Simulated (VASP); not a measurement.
# TeAs in VASP: notebook

Runs on TeAs. Level: PBEsol+D3(BJ). Tasks: single point.

All numbers are computed with VASP 6.6.1; they aren't measurements. Logs are shortened: lines on timing, memory, paths and dates and some standing lists are left out, and cuts for length are marked.

## (1) The cell of the first run

It takes space group Fm-3m (No. 225, cubic). Conventional cell: a = 6.232 Å, b = 6.232 Å, c = 6.232 Å, α = 90.00°, β = 90.00°, γ = 90.00°. Within 4.1 Å of Te (site symmetry m-3m) lie 6 As at 3.12 Å. As (site symmetry m-3m) has 6 Te at 3.12 Å within 4.1 Å.

## (2) Single point, PBEsol+D3(BJ) (strain +0.050 along x and y, +0.050 along z)

File INCAR:

```
  PREC = Accurate
  ENCUT = 500
  EDIFF = 1E-6
  ISMEAR = 0
  SIGMA = 0.15
  LREAL = False
  LASPH = True
  NELM = 120
  ALGO = Normal
  ISIF = 2
  LWAVE = False
  LCHARG = False
  GGA = PS
  IVDW = 12
  NBANDS = 12
  GGA_COMPAT = False
```

File KPOINTS:

```
Automatic mesh
0
Gamma
  14 14 14
```

File POSCAR:

```
TeAs
1.0
    0.0000000000      3.1160503500      3.1160503500
    3.1160503500      0.0000000000      3.1160503500
    3.1160503500      3.1160503500      0.0000000000
Te As
1 1
Direct
    0.5000000000      0.5000000000      0.5000000000
    0.0000000000      0.0000000000      0.0000000000
```

Potentials or basis: VASP PAW PBE potentials, release 64 (Te, As).

Started as:

```console
cat potpaw_PBE.64/Te/POTCAR potpaw_PBE.64/As/POTCAR > POTCAR
mpirun -np 1 vasp_std > vasp.out
```

OUTCAR:

```text
PREC = Accurate
   ENCUT = 500
   EDIFF = 1E-6
   ISMEAR = 0
   LREAL = False
   LASPH = True
   NELM = 120
   ISIF = 2
   GGA = PS
   IVDW = 12
 IVDW          = 12

 ion  position               nearest neighbor table
   1  0.500  0.500  0.500-   2 3.12   2 3.12   2 3.12   2 3.12   2 3.12   2 3.12
   2  0.000  0.000  0.000-   1 3.12   1 3.12   1 3.12   1 3.12   1 3.12   1 3.12

  LATTYP: Found a face centered cubic cell.
 ALAT       =     6.2321007000

  Lattice vectors:

 A1 = (   0.0000000000,   3.1160503500,   3.1160503500)
 A2 = (   3.1160503500,   0.0000000000,   3.1160503500)
 A3 = (   3.1160503500,   3.1160503500,   0.0000000000)

Analysis of symmetry for initial positions (statically):
=====================================================================
 Subroutine PRICEL returns:
 Original cell was already a primitive cell.

 Routine SETGRP: Setting up the symmetry group for a
 face centered cubic supercell.

 Subroutine GETGRP returns: Found 48 space group operations
 (whereof 48 operations were pure point group operations)
 out of a pool of 48 trial point group operations.

The static configuration has the point symmetry O_h .

Analysis of symmetry for dynamics (positions and initial velocities):
=====================================================================
 Subroutine PRICEL returns:
 Original cell was already a primitive cell.

 Routine SETGRP: Setting up the symmetry group for a
 face centered cubic supercell.

 Subroutine GETGRP returns: Found 48 space group operations
 (whereof 48 operations were pure point group operations)
 out of a pool of 48 trial point group operations.

The dynamic configuration has the point symmetry O_h .

 Subroutine INISYM returns: Found 48 space group operations
 (whereof 48 operations are pure point group operations),
 and found     1 'primitive' translations

----------------------------------------------------------------------------------------

                                     Primitive cell

  volume of cell :      60.5123

  direct lattice vectors                    reciprocal lattice vectors
     0.000000000  3.116050350  3.116050350    -0.160459538  0.160459538  0.160459538
     3.116050350  0.000000000  3.116050350     0.160459538 -0.160459538  0.160459538
     3.116050350  3.116050350  0.000000000     0.160459538  0.160459538 -0.160459538

  length of vectors
     4.406760666  4.406760666  4.406760666     0.277924073  0.277924073  0.277924073

  position of ions in fractional coordinates (direct lattice)
     0.500000000  0.500000000  0.500000000
     0.000000000  0.000000000  0.000000000

  ion indices of the primitive-cell ions
   primitive index   ion index
                 1           1
                 2           2

----------------------------------------------------------------------------------------

 KPOINTS: Automatic mesh

Automatic generation of k-mesh.
 Grid dimensions read from file:
 generate k-points for:   14   14   14

 Generating k-lattice:

  Cartesian coordinates                     Fractional coordinates (reciprocal lattice)
    -0.011461396  0.011461396  0.011461396     0.071428571  0.000000000  0.000000000
     0.011461396 -0.011461396  0.011461396     0.000000000  0.071428571  0.000000000
     0.011461396  0.011461396 -0.011461396     0.000000000  0.000000000  0.071428571

  Length of vectors
     0.019851719  0.019851719  0.019851719

  Shift w.r.t. Gamma in fractional coordinates (k-lattice)
     0.000000000  0.000000000  0.000000000

 Subroutine IBZKPT returns following result:
 ===========================================

 Found    104 irreducible k-points:

 Following reciprocal coordinates:
            Coordinates               Weight
  0.000000  0.000000  0.000000      1.000000
  0.071429  0.000000  0.000000      8.000000
  0.142857  0.000000  0.000000      8.000000
  0.214286  0.000000  0.000000      8.000000
  0.285714  0.000000  0.000000      8.000000
  0.357143  0.000000  0.000000      8.000000
[... 16 lines left out ...]
  0.214286  0.142857  0.000000     24.000000
  0.285714  0.142857  0.000000     24.000000
 [... further k-points ...]
   k-points           NKPTS =    104   k-points in BZ     NKDIM =    104   number of bands    NBANDS=     12
   number of dos      NEDOS =    301   number of ions     NIONS =      2
   total plane-waves  NPLWV =  32768
   dimension x,y,z NGX =    32 NGY =   32 NGZ =   32
   dimension x,y,z NGXF=    64 NGYF=   64 NGZF=   64
   ions per type =               1   1
   NGX,Y,Z   is equivalent  to a cutoff of  12.07, 12.07, 12.07 a.u.
   NGXF,Y,Z  is equivalent  to a cutoff of  24.14, 24.14, 24.14 a.u.
 SYSTEM =  unknown system
   PREC   = accura    normal or accurate (medium, high low for compatibility)
   ISTART =      0    job   : 0-new  1-cont  2-samecut
   ICHARG =      2    charge: 1-file 2-atom 10-const
   ISPIN  =      1    spin polarized calculation?
   LNONCOLLINEAR =      F non collinear calculations
   LSORBIT =      F    spin-orbit coupling
   LASPH  =      T    aspherical Exc in radial PAW
   ENCUT  =  500.0 eV  36.75 Ry    6.06 a.u.   8.03  8.03  8.03*2*pi/ulx,y,z
   NELM   =    120;   NELMIN=  2; NELMDL= -5     # of ELM steps
   EDIFF  = 0.1E-05   stopping-criterion for ELM
   LREAL  =      F    real-space projection
   EDIFFG = 0.1E-04   stopping-criterion for IOM
   NSW    =      0    number of steps for IOM
   IBRION =     -1    ionic relax: 0-MD 1-quasi-New 2-CG
   NFREE  =      0    steps in history (QN), initial steepest desc. (CG)
   ISIF   =      2    stress and relaxation
   ISYM   =      2    0-nonsym 1-usesym 2-fastsym
   POTIM  = 0.5000    time-step for ionic-motion
   TEBEG  =    0.0;   TEEND  =   0.0 temperature during run
   PSTRESS=    0.0 pullay stress
   NELECT =      11.0000    total number of electrons
   NUPDOWN=      -1.0000    fix difference up-down
   EMIN   =  10.00;   EMAX   =-10.00  energy-range for DOS
   EFERMI =   0.00;   METHOD = LEGACY
   ISMEAR =     0;   SIGMA  =   0.15  broadening in eV -4-tet -1-fermi 0-gaus
   EFERMI_NEDOS =   21; number of points for ismear=-14 and -15
   IALGO  =     38    algorithm
   IMIX   =      4    mixing-type and parameters
     AMIX     =   0.40;   BMIX     =  1.00
     AMIX_MAG =   1.60;   BMIX_MAG =  1.00
  volume/ion in A,a.u.               =      30.26       204.18
  Fermi-wavevector in a.u.,A,eV,Ry     =   0.927380  1.752495 11.701479  0.860034
  Thomas-Fermi vector in A             =   2.053444
   LORBIT       =      0    0 simple, 1 ext, 2 COOP (PROOUT), +10 PAW based schemes
   GGA     = PS    functional components
   LHFCALC =     F    Hartree Fock is set to
   AEXX    =    0.0000 exact exchange contribution
   IVDW    =    12    specifies the selected vdW correction
   LEPSILON=     F    determine dielectric tensor
   LRPA    =     F    only Hartree local field effects (RPA)
 non-spin polarized calculation
 Gauss-broadening in eV      SIGMA  =   0.15
  energy-cutoff  :      500.00
  volume of cell :       60.51
 maximum number of plane-waves:      1572
   NGX = 17   NGY = 17   NGZ = 17

 number of electron      11.0000000 magnetization

 Free energy of the ion-electron system (eV)
  ---------------------------------------------------
  ext. energy  EPLUGINS =         0.00000000
  ---------------------------------------------------
  free energy    TOTEN  =        -8.16081586 eV

  energy without entropy =       -8.14623383  energy(sigma->0) =       -8.15352485

 E-fermi :   4.5326     XC(G=0):  -9.3048

 val. band max:        4.5129148539   @ k =  -0.4286   0.1429   0.0000
 cond. band min:       4.5466523891   @ k =  -0.2857   0.5000   0.2143
 fundamental gap:      0.0337375352
 Fermi energy:         4.5325661569

 k-point     1 :       0.0000    0.0000    0.0000
  band No.  band energies     occupation
      1      -8.5498      2.00000
      2      -3.0788      2.00000
      3       2.3893      2.00000
      4       2.3893      2.00000
      5       2.3893      2.00000
      6       6.5698      0.00000
      7       6.5698      0.00000
      8       6.5698      0.00000
      9       9.8240      0.00000
     10       9.8240      0.00000
     11       9.8240      0.00000
     12      11.5227      0.00000

 k-point     2 :       0.0714    0.0000    0.0000
  band No.  band energies     occupation
      1      -8.5034      2.00000
      2      -3.1930      2.00000
      3       2.4020      2.00000
      4       2.4020      2.00000
      5       2.4289      2.00000
      6       6.3935      0.00000
      7       6.3935      0.00000
      8       6.3958      0.00000
      9       9.7765      0.00000
     10       9.9233      0.00000
     11       9.9233      0.00000
     12      11.7894      0.00000

 k-point     3 :       0.1429    0.0000    0.0000
  band No.  band energies     occupation
      1      -8.3647      2.00000
      2      -3.5129      2.00000
      3       2.4427      2.00000
      4       2.4427      2.00000
      5       2.5321      2.00000
      6       5.9553      0.00000
      7       5.9553      0.00000
      8       5.9684      0.00000
      9       9.7541      0.00000
     10      10.2178      0.00000
     11      10.2178      0.00000
     12      12.4794      0.00000
[... 286 lines left out ...]
 k-point    23 :       0.2143    0.1429    0.0000
  band No.  band energies     occupation
      1      -8.1433      2.00000
      2      -3.8592      2.00000
      3       1.8962      2.00000
      4       1.9074      2.00000
      5       3.4860      2.00000
      6       4.1392      1.99979
      7       6.7015      0.00000
      8       6.7073      0.00000
      9       8.8173      0.00000
     10      11.2466      0.00000
     11      11.3062      0.00000
     12      12.2162      0.00000

 k-point    24 :       0.2857    0.1429    0.0000
  band No.  band energies     occupation
      1      -7.8950      2.00000
      2      -4.2726      2.00000
      3       1.8431      2.00000
      4       1.8775      2.00000
      5       2.9157      2.00000
      6       4.4902      1.31031
      7       6.3605      0.00000
      8       6.3867      0.00000
      9       8.9221      0.00000
     10      11.7850      0.00000
     11      11.9832      0.00000
     12      12.9818      0.00000

 [... further k-points ...]

------------------------ aborting loop because EDIFF is reached ----------------------------------------

 Edisp (eV)   -0.70519

 E8    (eV) :    -0.4682

  FORCE on cell =-STRESS in cart. coord.  units (eV):
  Direction    XX          YY          ZZ          XY          YZ          ZX
  --------------------------------------------------------------------------------------
  -------------------------------------------------------------------------------------
  Total      -4.02844    -4.02844    -4.02844     0.00000     0.00000     0.00000
  in kB    -106.66068  -106.66068  -106.66068     0.00000     0.00000     0.00000
  external pressure =     -106.66 kB  Pullay stress =        0.00 kB

 VOLUME and BASIS-vectors are now :
 -----------------------------------------------------------------------------
  energy-cutoff  :      500.00
  volume of cell :       60.51
      direct lattice vectors                 reciprocal lattice vectors
     0.000000000  3.116050350  3.116050350    -0.160459538  0.160459538  0.160459538
     3.116050350  0.000000000  3.116050350     0.160459538 -0.160459538  0.160459538
     3.116050350  3.116050350  0.000000000     0.160459538  0.160459538 -0.160459538

 POSITION                                       TOTAL-FORCE (eV/Angst)
 -----------------------------------------------------------------------------------
      3.11605      3.11605      3.11605        -0.000000     -0.000000     -0.000000
      0.00000      0.00000      0.00000         0.000000      0.000000      0.000000
 -----------------------------------------------------------------------------------
    total drift:                                0.000000     -0.000000     -0.000000

  FREE ENERGIE OF THE ION-ELECTRON SYSTEM (eV)
  ---------------------------------------------------
  free  energy   TOTEN  =        -8.8660064110 eV

  energy  without entropy=       -8.8514243808  energy(sigma->0) =       -8.85871540
```

Run time: 28 s. Hardware: 1 thread of Intel Xeon 8481C, shared host; peak memory 0.24 GiB.

What came out:

* Free energy: -8.8660 eV
* Pressure: -10.7 GPa
* Band gap on the k mesh: zero (an odd number of electrons rules out a gap without spin polarisation)
* Dispersion energy per atom: -0.353 eV

Levels at points of the mesh, in eV from the Fermi level:
```csv
k point,band 3,band 4,band 5,band 6,band 7,band 8
"(0.00, 0.00, 0.00)",-2.14,-2.14,-2.14,2.04,2.04,2.04
"(0.50, 0.00, 0.00)",-1.36,-1.36,-1.30,-0.85,-0.85,-0.58
"(0.50, 0.50, 0.00)",-5.35,-3.66,-3.66,2.80,3.38,3.38
```

Caveat: the cell differs from its parent crystal (strain +0.050 along x and y, +0.050 along z); the cell stands under tension; the PAW data sets were made with another functional, which shifts forces and pressure a little; spin-orbit coupling is left out, which moves the levels of the heavy elements; an odd number of electrons without spin polarisation forces a metal; a magnetic or distorted state may lie lower.

[end of part 1 of 2]

The gap in the log of VASP goes by the Fermi energy; the results here count the filled bands.